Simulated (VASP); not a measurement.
# NbB2 (P6/mmm) in VASP: a series of runs, part 2 of 2

VASP 6.6.1. The steps go on from the part before.

## Step 3: Single point, r2SCAN (10.16 Å³/atom)

This run uses another cell than the first one, of 10.16 Å³/atom.

POSCAR reads:

```
NbB2
1.0
    3.1886528088      0.0000000000      0.0000000000
   -1.5943264044      2.7614543363      0.0000000000
    0.0000000000      0.0000000000      3.4601118439
Nb B
1 2
Direct
    0.0000000000      0.0000000000      0.0000000000
    0.3333333333      0.6666666667      0.5000000000
    0.6666666667      0.3333333333      0.5000000000
```

INCAR.step1 reads:

```
  PREC = Accurate
  ENCUT = 520
  ISMEAR = 0
  SIGMA = 0.1
  LREAL = False
  LASPH = True
  NELM = 100
  NBANDS = 16
  GGA = PE
  ALGO = Normal
  EDIFF = 1E-4
  LWAVE = True
  LCHARG = False
```

INCAR.step2 reads:

```
  PREC = Accurate
  ENCUT = 520
  EDIFF = 1E-7
  ISMEAR = 0
  SIGMA = 0.1
  LREAL = False
  LASPH = True
  NELM = 100
  ALGO = Normal
  ISIF = 2
  LWAVE = False
  LCHARG = False
  METAGGA = R2SCAN
  LMIXTAU = True
  NBANDS = 16
  ISTART = 1
```

KPOINTS reads:

```
regular mesh
0
Gamma
  18 18 14
```

Potentials or basis: VASP PAW PBE potentials, release 64 (Nb_sv, B).

Launch:

```bash
cat potpaw_PBE.64/Nb_sv/POTCAR potpaw_PBE.64/B/POTCAR > POTCAR
cp INCAR.step1 INCAR
mpirun -np 1 vasp_std > vasp.out
cp INCAR.step2 INCAR
mpirun -np 1 vasp_std > vasp.out
```

OUTCAR:

```text
PREC = Accurate
   ENCUT = 520
   EDIFF = 1E-7
   ISMEAR = 0
   LREAL = False
   LASPH = True
   NELM = 100
   ISIF = 2
   METAGGA = R2SCAN
   ISTART = 1

 ion  position               nearest neighbor table
   1  0.000  0.000  0.000-   2 2.53   3 2.53   2 2.53   3 2.53   3 2.53   3 2.53   2 2.53   2 2.53
                             3 2.53   3 2.53   2 2.53   2 2.53
   2  0.333  0.667  0.500-   3 1.84   3 1.84   3 1.84   1 2.53   1 2.53   1 2.53   1 2.53   1 2.53
                             1 2.53
[... 658 lines left out ...]
  Direction    XX          YY          ZZ          XY          YZ          ZX
  --------------------------------------------------------------------------------------
  -------------------------------------------------------------------------------------
  Total       -4.4188058     -4.4188058     -4.4184661      0.0000000     -0.0000000      0.0000000
  in kB     -232.3701101   -232.3701101   -232.3522428      0.0000000     -0.0000000      0.0000000
  external PRESSURE =    -232.3641543 kB  Pullay stress =       0.0000000 kB

 VOLUME and BASIS-vectors are now :
 -----------------------------------------------------------------------------
  energy-cutoff  :      520.00
  volume of cell :       30.47
      direct lattice vectors                 reciprocal lattice vectors
     3.188652809  0.000000000  0.000000000     0.313612068  0.181064012  0.000000000
    -1.594326404  2.761454336  0.000000000     0.000000000  0.362128023  0.000000000
     0.000000000  0.000000000  3.460111844     0.000000000  0.000000000  0.289007999

 POSITION                                       TOTAL-FORCE (eV/Angst)
 -----------------------------------------------------------------------------------
      0.00000      0.00000      0.00000        -0.000000      0.000000      0.000000
     -0.00000      1.84097      1.73006         0.000000      0.000000     -0.000000
      1.59433      0.92048      1.73006        -0.000000      0.000000      0.000000
 -----------------------------------------------------------------------------------
    total drift:                               -0.000000      0.000000     -0.000000

  FREE ENERGIE OF THE ION-ELECTRON SYSTEM (eV)
  ---------------------------------------------------
  free  energy   TOTEN  =       -41.5781415278 eV

  energy  without entropy=      -41.5714302759  energy(sigma->0) =      -41.57478590
```

OSZICAR.step1:

```text
N       E                     dE             d eps       ncg     rms          rms(c)
DAV:   1     0.134196894367E+03    0.13420E+03   -0.98270E+03  9488   0.115E+03
DAV:   2    -0.229203309837E+02   -0.15712E+03   -0.15247E+03 11880   0.383E+02
DAV:   3    -0.287165133392E+02   -0.57962E+01   -0.56760E+01 15384   0.631E+01
DAV:   4    -0.289071860546E+02   -0.19067E+00   -0.19044E+00 11880   0.106E+01
DAV:   5    -0.289136679657E+02   -0.64819E-02   -0.64331E-02 15632   0.173E+00    0.105E+01
DAV:   6    -0.256265848050E+02    0.32871E+01   -0.14535E+01 14784   0.259E+01    0.236E+00
DAV:   7    -0.256362728768E+02   -0.96881E-02   -0.58761E-01 11936   0.677E+00    0.169E+00
DAV:   8    -0.256341152871E+02    0.21576E-02   -0.46169E-02 15352   0.179E+00    0.274E-01
DAV:   9    -0.256341175172E+02   -0.22301E-05   -0.51479E-03 14584   0.555E-01    0.127E-01
DAV:  10    -0.256341414950E+02   -0.23978E-04   -0.34432E-04 11536   0.178E-01
   1 F= -.25634141E+02 E0= -.25630651E+02  d E =-.698075E-02
```

It took 11 min on 1 thread of Intel Xeon 8259CL, shared host; peak memory 0.27 GiB.

Results:

```
Free energy            : -41.5781 eV
Pressure               : -23.2 GPa
Band gap on the k mesh : zero (an odd number of electrons rules out a gap without spin polarisation)
```

Levels at points of the mesh, in eV from the Fermi level:
| k point | band 5 | band 6 | band 7 | band 8 | band 9 | band 10 | band 11 | band 12 | band 13 | band 14 |
| --- | --- | --- | --- | --- | --- | --- | --- | --- | --- | --- |
| (0.00, 0.00, 0.00) | -14.61 | -4.04 | -4.04 | -4.02 | -3.42 | 1.10 | 1.10 | 2.84 | 2.84 | 4.12 |
| (0.50, 0.00, 0.00) | -10.54 | -10.33 | -5.09 | -4.21 | -4.14 | 0.24 | 1.68 | 2.38 | 2.89 | 5.73 |
| (0.00, 0.00, 0.50) | -12.65 | -8.60 | -1.83 | -1.83 | -1.55 | -1.55 | -1.07 | -1.07 | 0.38 | 4.56 |
| (0.50, 0.00, 0.50) | -11.47 | -8.52 | -5.99 | -5.57 | -3.68 | 1.79 | 2.67 | 3.31 | 4.31 | 4.55 |

Caveat: the cell stands under tension; the PAW data sets were made with another functional, which shifts forces and pressure a little.
